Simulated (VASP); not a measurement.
# PIr2 (Fm-3m) in VASP: further runs

Runs on PIr2. Level: PBEsol. Tasks: single point.

Everything below comes from runs of VASP 6.6.1. Logs are shortened: lines on timing, memory, paths and dates and some standing lists are left out, and cuts for length are marked.

**1. The crystal as given**

The structure is cubic, space group Fm-3m (No. 225). The conventional cell has a = 5.304 Å, b = 5.304 Å, c = 5.304 Å, α = 90.00°, β = 90.00°, γ = 90.00°. P (site symmetry m-3m) has 8 Ir at 2.30 Å as nearest neighbours. Ir (site symmetry -43m) is surrounded by 4 P at 2.30 Å.

**2. Single point, PBEsol**

INCAR

```
  ALGO = Normal
  EDIFF = 1E-7
  ENCUT = 520
  GGA = PS
  ISIF = 2
  ISMEAR = 0
  LASPH = True
  LCHARG = False
  LREAL = False
  LWAVE = False
  NBANDS = 18
  NELM = 80
  PREC = Accurate
  SIGMA = 0.15
```

KPOINTS

```
k-points
0
Gamma
  9 9 9
```

POSCAR

```
PIr2
1.0
    0.0000000000      2.6520508909      2.6520508909
    2.6520508909      0.0000000000      2.6520508909
    2.6520508909      2.6520508909      0.0000000000
P Ir
1 2
Direct
    0.0000000000      0.0000000000      0.0000000000
    0.2500000000      0.2500000000      0.2500000000
    0.7500000000      0.7500000000      0.7500000000
```

Potentials or basis: VASP PAW PBE potentials, release 64 (P, Ir).

Run with:

```sh
$ cat potpaw_PBE.64/P/POTCAR potpaw_PBE.64/Ir/POTCAR > POTCAR
$ mpirun -np 1 vasp_std > vasp.out
```

OUTCAR:

```text
EDIFF = 1E-7
   ENCUT = 520
   GGA = PS
   ISIF = 2
   ISMEAR = 0
   LASPH = True
   LREAL = False
   NELM = 80
   PREC = Accurate

 ion  position               nearest neighbor table
   1  0.000  0.000  0.000-   3 2.30   3 2.30   3 2.30   2 2.30   3 2.30   2 2.30   2 2.30   2 2.30

   2  0.250  0.250  0.250-   1 2.30   1 2.30   1 2.30   1 2.30   3 2.65   3 2.65   3 2.65   3 2.65
                             3 2.65   3 2.65
   3  0.750  0.750  0.750-   1 2.30   1 2.30   1 2.30   1 2.30   2 2.65   2 2.65   2 2.65   2 2.65
                             2 2.65   2 2.65

  LATTYP: Found a face centered cubic cell.
 ALAT       =     5.3041017818

  Lattice vectors:

 A1 = (   0.0000000000,   2.6520508909,   2.6520508909)
 A2 = (   2.6520508909,   0.0000000000,   2.6520508909)
 A3 = (   2.6520508909,   2.6520508909,   0.0000000000)

Analysis of symmetry for initial positions (statically):
=====================================================================
 Subroutine PRICEL returns:
 Original cell was already a primitive cell.

 Routine SETGRP: Setting up the symmetry group for a
 face centered cubic supercell.

 Subroutine GETGRP returns: Found 48 space group operations
 (whereof 48 operations were pure point group operations)
 out of a pool of 48 trial point group operations.

The static configuration has the point symmetry O_h .

Analysis of symmetry for dynamics (positions and initial velocities):
=====================================================================
 Subroutine PRICEL returns:
 Original cell was already a primitive cell.

 Routine SETGRP: Setting up the symmetry group for a
 face centered cubic supercell.

 Subroutine GETGRP returns: Found 48 space group operations
 (whereof 48 operations were pure point group operations)
 out of a pool of 48 trial point group operations.

The dynamic configuration has the point symmetry O_h .

 Subroutine INISYM returns: Found 48 space group operations
 (whereof 48 operations are pure point group operations),
 and found     1 'primitive' translations

----------------------------------------------------------------------------------------

                                     Primitive cell

  volume of cell :      37.3057

  direct lattice vectors                    reciprocal lattice vectors
     0.000000000  2.652050891  2.652050891    -0.188533335  0.188533335  0.188533335
     2.652050891  0.000000000  2.652050891     0.188533335 -0.188533335  0.188533335
     2.652050891  2.652050891  0.000000000     0.188533335  0.188533335 -0.188533335

  length of vectors
     3.750566338  3.750566338  3.750566338     0.326549316  0.326549316  0.326549316

  position of ions in fractional coordinates (direct lattice)
     0.000000000  0.000000000  0.000000000
     0.250000000  0.250000000  0.250000000
     0.750000000  0.750000000  0.750000000

  ion indices of the primitive-cell ions
   primitive index   ion index
                 1           1
                 2           2
                 3           3

----------------------------------------------------------------------------------------

 KPOINTS: k-points

Automatic generation of k-mesh.
 Grid dimensions read from file:
 generate k-points for:    9    9    9

 Generating k-lattice:

  Cartesian coordinates                     Fractional coordinates (reciprocal lattice)
    -0.020948148  0.020948148  0.020948148     0.111111111  0.000000000  0.000000000
     0.020948148 -0.020948148  0.020948148     0.000000000  0.111111111  0.000000000
     0.020948148  0.020948148 -0.020948148     0.000000000  0.000000000  0.111111111

  Length of vectors
     0.036283257  0.036283257  0.036283257

  Shift w.r.t. Gamma in fractional coordinates (k-lattice)
     0.000000000  0.000000000  0.000000000

 Subroutine IBZKPT returns following result:
 ===========================================

 Found     35 irreducible k-points:

 Following reciprocal coordinates:
            Coordinates               Weight
  0.000000  0.000000  0.000000      1.000000
  0.111111  0.000000  0.000000      8.000000
  0.222222  0.000000  0.000000      8.000000
  0.333333  0.000000  0.000000      8.000000
  0.444444  0.000000  0.000000      8.000000
  0.111111  0.111111  0.000000      6.000000
[... 16 lines left out ...]
 -0.333333  0.333333  0.000000     12.000000
  0.444444  0.444444  0.000000      6.000000
 [... further k-points ...]
   k-points           NKPTS =     35   k-points in BZ     NKDIM =     35   number of bands    NBANDS=     18
   number of dos      NEDOS =    301   number of ions     NIONS =      3
   total plane-waves  NPLWV =  21952
   dimension x,y,z NGX =    28 NGY =   28 NGZ =   28
   dimension x,y,z NGXF=    56 NGYF=   56 NGZF=   56
   ions per type =               1   2
   NGX,Y,Z   is equivalent  to a cutoff of  12.41, 12.41, 12.41 a.u.
   NGXF,Y,Z  is equivalent  to a cutoff of  24.82, 24.82, 24.82 a.u.
 SYSTEM =  unknown system
   PREC   = accura    normal or accurate (medium, high low for compatibility)
   ISTART =      0    job   : 0-new  1-cont  2-samecut
   ICHARG =      2    charge: 1-file 2-atom 10-const
   ISPIN  =      1    spin polarized calculation?
   LNONCOLLINEAR =      F non collinear calculations
   LSORBIT =      F    spin-orbit coupling
   LASPH  =      T    aspherical Exc in radial PAW
   ENCUT  =  520.0 eV  38.22 Ry    6.18 a.u.   6.97  6.97  6.97*2*pi/ulx,y,z
   NELM   =     80;   NELMIN=  2; NELMDL= -5     # of ELM steps
   EDIFF  = 0.1E-06   stopping-criterion for ELM
   LREAL  =      F    real-space projection
   EDIFFG = 0.1E-05   stopping-criterion for IOM
   NSW    =      0    number of steps for IOM
   IBRION =     -1    ionic relax: 0-MD 1-quasi-New 2-CG
   NFREE  =      0    steps in history (QN), initial steepest desc. (CG)
   ISIF   =      2    stress and relaxation
   ISYM   =      2    0-nonsym 1-usesym 2-fastsym
   POTIM  = 0.5000    time-step for ionic-motion
   TEBEG  =    0.0;   TEEND  =   0.0 temperature during run
   PSTRESS=    0.0 pullay stress
   NELECT =      23.0000    total number of electrons
   NUPDOWN=      -1.0000    fix difference up-down
   EMIN   =  10.00;   EMAX   =-10.00  energy-range for DOS
   EFERMI =   0.00;   METHOD = LEGACY
   ISMEAR =     0;   SIGMA  =   0.15  broadening in eV -4-tet -1-fermi 0-gaus
   EFERMI_NEDOS =   21; number of points for ismear=-14 and -15
   IALGO  =     38    algorithm
   IMIX   =      4    mixing-type and parameters
     AMIX     =   0.40;   BMIX     =  1.00
     AMIX_MAG =   1.60;   BMIX_MAG =  1.00
  volume/ion in A,a.u.               =      12.44        83.92
  Fermi-wavevector in a.u.,A,eV,Ry     =   1.393346  2.633042 26.414522  1.941413
  Thomas-Fermi vector in A             =   2.517001
   LORBIT       =      0    0 simple, 1 ext, 2 COOP (PROOUT), +10 PAW based schemes
   GGA     = PS    functional components
   LHFCALC =     F    Hartree Fock is set to
   AEXX    =    0.0000 exact exchange contribution
   IVDW    =     0    specifies the selected vdW correction
   LEPSILON=     F    determine dielectric tensor
   LRPA    =     F    only Hartree local field effects (RPA)
 non-spin polarized calculation
 Gauss-broadening in eV      SIGMA  =   0.15
  energy-cutoff  :      520.00
  volume of cell :       37.31
 maximum number of plane-waves:      1018
   NGX = 13   NGY = 13   NGZ = 13

 number of electron      23.0000002 magnetization

 Free energy of the ion-electron system (eV)
  ---------------------------------------------------
  ext. energy  EPLUGINS =         0.00000000
  ---------------------------------------------------
  free energy    TOTEN  =       -25.93530656 eV

  energy without entropy =      -25.92679621  energy(sigma->0) =      -25.93105139

 E-fermi :  11.9382     XC(G=0): -13.7887

 val. band max:       11.9363110285   @ k =  -0.1111   0.1111   0.0000
 cond. band min:      11.9439311221   @ k =   0.4444   0.4444   0.0000
 fundamental gap:      0.0076200936
 Fermi energy:        11.9381785414

 k-point     1 :       0.0000    0.0000    0.0000
  band No.  band energies     occupation
      1      -3.8077      2.00000
      2       3.0516      2.00000
      3       3.0516      2.00000
      4       3.0516      2.00000
      5       4.7685      2.00000
      6       4.7685      2.00000
[... 10 lines left out ...]
     17      17.3084      0.00000
     18      17.3084      0.00000

 k-point     2 :       0.1111    0.0000    0.0000
  band No.  band energies     occupation
      1      -3.6201      2.00000
      2       3.0081      2.00000
      3       3.1808      2.00000
      4       3.1808      2.00000
      5       4.9347      2.00000
      6       4.9347      2.00000
[... 10 lines left out ...]
     17      18.2684      0.00000
     18      18.2684      0.00000

 k-point     3 :       0.2222    0.0000    0.0000
  band No.  band energies     occupation
      1      -3.1089      2.00000
      2       2.9545      2.00000
      3       3.5443      2.00000
      4       3.5443      2.00000
      5       5.4262      2.00000
      6       5.4262      2.00000
[... 10 lines left out ...]
     17      19.6266      0.00000
     18      19.6266      0.00000

 k-point     4 :       0.3333    0.0000    0.0000
  band No.  band energies     occupation
      1      -2.4489      2.00000
      2       3.0141      2.00000
      3       4.0536      2.00000
      4       4.0536      2.00000
      5       6.2112      2.00000
      6       6.2112      2.00000
[... 375 lines left out ...]
      4       5.5879      2.00000
      5       6.0119      2.00000
      6       6.3632      2.00000
[... 10 lines left out ...]
     17      20.9646      0.00000
     18      22.0512      0.00000

 k-point    23 :      -0.3333    0.3333    0.0000
  band No.  band energies     occupation
      1      -1.5445      2.00000
      2       3.2562      2.00000
      3       3.8506      2.00000
      4       5.1578      2.00000
      5       5.9856      2.00000
      6       6.9669      2.00000
[... 10 lines left out ...]
     17      21.6801      0.00000
     18      21.6923      0.00000

 k-point    24 :       0.4444    0.4444    0.0000
  band No.  band energies     occupation
      1      -1.5761      2.00000
      2       1.7410      2.00000
      3       5.7326      2.00000
      4       5.7991      2.00000
      5       6.0742      2.00000
      6       6.0742      2.00000
[... 10 lines left out ...]
     17      20.2052      0.00000
     18      22.9516      0.00000

 [... further k-points ...]

------------------------ aborting loop because EDIFF is reached ----------------------------------------

  FORCE on cell =-STRESS in cart. coord.  units (eV):
  Direction    XX          YY          ZZ          XY          YZ          ZX
  --------------------------------------------------------------------------------------
  -------------------------------------------------------------------------------------
  Total       12.8283555     12.8283555     12.8283555     -0.0000000     -0.0000000     -0.0000000
  in kB      550.9421687    550.9421687    550.9421687     -0.0000000     -0.0000000     -0.0000000
  external PRESSURE =     550.9421687 kB  Pullay stress =       0.0000000 kB

 VOLUME and BASIS-vectors are now :
 -----------------------------------------------------------------------------
  energy-cutoff  :      520.00
  volume of cell :       37.31
      direct lattice vectors                 reciprocal lattice vectors
     0.000000000  2.652050891  2.652050891    -0.188533335  0.188533335  0.188533335
     2.652050891  0.000000000  2.652050891     0.188533335 -0.188533335  0.188533335
     2.652050891  2.652050891  0.000000000     0.188533335  0.188533335 -0.188533335

 POSITION                                       TOTAL-FORCE (eV/Angst)
 -----------------------------------------------------------------------------------
      0.00000      0.00000      0.00000        -0.000000     -0.000000     -0.000000
      1.32603      1.32603      1.32603        -0.000000      0.000000     -0.000000
      3.97808      3.97808      3.97808         0.000000      0.000000      0.000000
 -----------------------------------------------------------------------------------
    total drift:                                0.000000      0.000000     -0.000000

  FREE ENERGIE OF THE ION-ELECTRON SYSTEM (eV)
  ---------------------------------------------------
  free  energy   TOTEN  =       -25.9353065650 eV

  energy  without entropy=      -25.9267962112  energy(sigma->0) =      -25.93105139
```

Wall time 16 s (1 thread of Intel Xeon Platinum 8375C at 2.90GHz (Ice Lake), shared host); peak memory 0.17 GiB.

What came out:

| Item | Value |
| --- | --- |
| Free energy | -25.9353 eV |
| Pressure | 55.1 GPa |
| Band gap on the k mesh | none (metal or under the smearing width) |

Levels at points of the mesh, in eV from the Fermi level:
```csv
k point,band 9,band 10,band 11,band 12,band 13,band 14,band 15,band 16
"(0.00, 0.00, 0.00)",-0.60,0.71,2.11,2.11,5.12,5.12,5.12,5.37
```

Caveat: the pressure on the cell as given is tens of GPa; the PAW data sets were made with another functional, which shifts forces and pressure a little. The run has no spin-orbit coupling, so splittings on Ir are missing.

**3. Single point, PBEsol**

This run uses another cell than the first one, of 13.00 Å³/atom, 1.045 times its volume.

INCAR

```
PREC = Accurate
ENCUT = 520
EDIFF = 1E-7
ISMEAR = 0
SIGMA = 0.15
LREAL = F
LASPH = T
NELM = 80
ALGO = Normal
ISIF = 2
LWAVE = F
LCHARG = F
GGA = PS
NBANDS = 18
```

KPOINTS

```
Automatic mesh
0
Gamma
  9 9 9
```

POSCAR

```
PIr2
1.0
    0.0000000000      2.6916395766      2.6916395766
    2.6916395766      0.0000000000      2.6916395766
    2.6916395766      2.6916395766      0.0000000000
P Ir
1 2
Direct
    0.0000000000      0.0000000000      0.0000000000
    0.2500000000      0.2500000000      0.2500000000
    0.7500000000      0.7500000000      0.7500000000
```

Potentials or basis: VASP PAW PBE potentials, release 64 (P, Ir).

Run with:

```sh
$ cat potpaw_PBE.64/P/POTCAR potpaw_PBE.64/Ir/POTCAR > POTCAR
$ mpirun -np 1 vasp_std > vasp.out
```

It took 16 s on 1 thread of Intel Xeon Platinum 8375C at 2.90GHz (Ice Lake), shared host; peak memory 0.17 GiB.

Results (log left out):

- Free energy: -26.3955 eV
- Pressure: 32.6 GPa
- Band gap on the k mesh: none (metal or under the smearing width)

Levels at points of the mesh, in eV from the Fermi level:
| k point | band 8 | band 9 | band 10 | band 11 | band 12 | band 13 | band 14 | band 15 | band 16 | band 17 |
| --- | --- | --- | --- | --- | --- | --- | --- | --- | --- | --- |
| (0.00, 0.00, 0.00) | -0.56 | -0.56 | 0.63 | 1.94 | 1.94 | 4.89 | 4.89 | 4.89 | 5.23 | 5.23 |

Caveat: the pressure on the cell as given is tens of GPa; the PAW data sets were made with another functional, which shifts forces and pressure a little.

**4. Single point, PBEsol**

This run uses another cell than the first one, of 13.57 Å³/atom, 1.091 times its volume.

INCAR

```
  ALGO = Normal
  EDIFF = 1E-6
  ENCUT = 520
  GGA = PS
  ISIF = 2
  ISMEAR = 0
  LASPH = T
  LCHARG = F
  LREAL = F
  LWAVE = F
  NBANDS = 18
  NELM = 60
  PREC = Accurate
  SIGMA = 0.15
```

KPOINTS

```
k-points
0
Gamma
  9 9 9
```

POSCAR

```
PIr2
1.0
    0.0000000000      2.7300967663      2.7300967663
    2.7300967663      0.0000000000      2.7300967663
    2.7300967663      2.7300967663      0.0000000000
P Ir
1 2
Direct
    0.0000000000      0.0000000000      0.0000000000
    0.2500000000      0.2500000000      0.2500000000
    0.7500000000      0.7500000000      0.7500000000
```

Run with:

```sh
$ cat potpaw_PBE.64/P/POTCAR potpaw_PBE.64/Ir/POTCAR > POTCAR
$ mpirun -np 1 vasp_std > vasp.out
```

It took 20 s on 1 thread of Intel Xeon Platinum 8375C at 2.90GHz (Ice Lake), shared host; peak memory 0.18 GiB.

Results (log left out):

| Property | Result |
| --- | --- |
| Free energy | -26.6437 eV |
| Pressure | 14.9 GPa |
| Band gap on the k mesh | none (metal or under the smearing width) |

Levels at points of the mesh, in eV from the Fermi level:
| k point | band 9 | band 10 | band 11 | band 12 | band 13 | band 14 | band 15 | band 16 |
| --- | --- | --- | --- | --- | --- | --- | --- | --- |
| (0.00, 0.00, 0.00) | -0.54 | 0.55 | 1.79 | 1.79 | 4.68 | 4.68 | 4.68 | 5.11 |

Caveat: the PAW data sets were made with another functional, which shifts forces and pressure a little. The run has no spin-orbit coupling, so splittings on Ir are missing.

(Continued in part 2 of 2.)
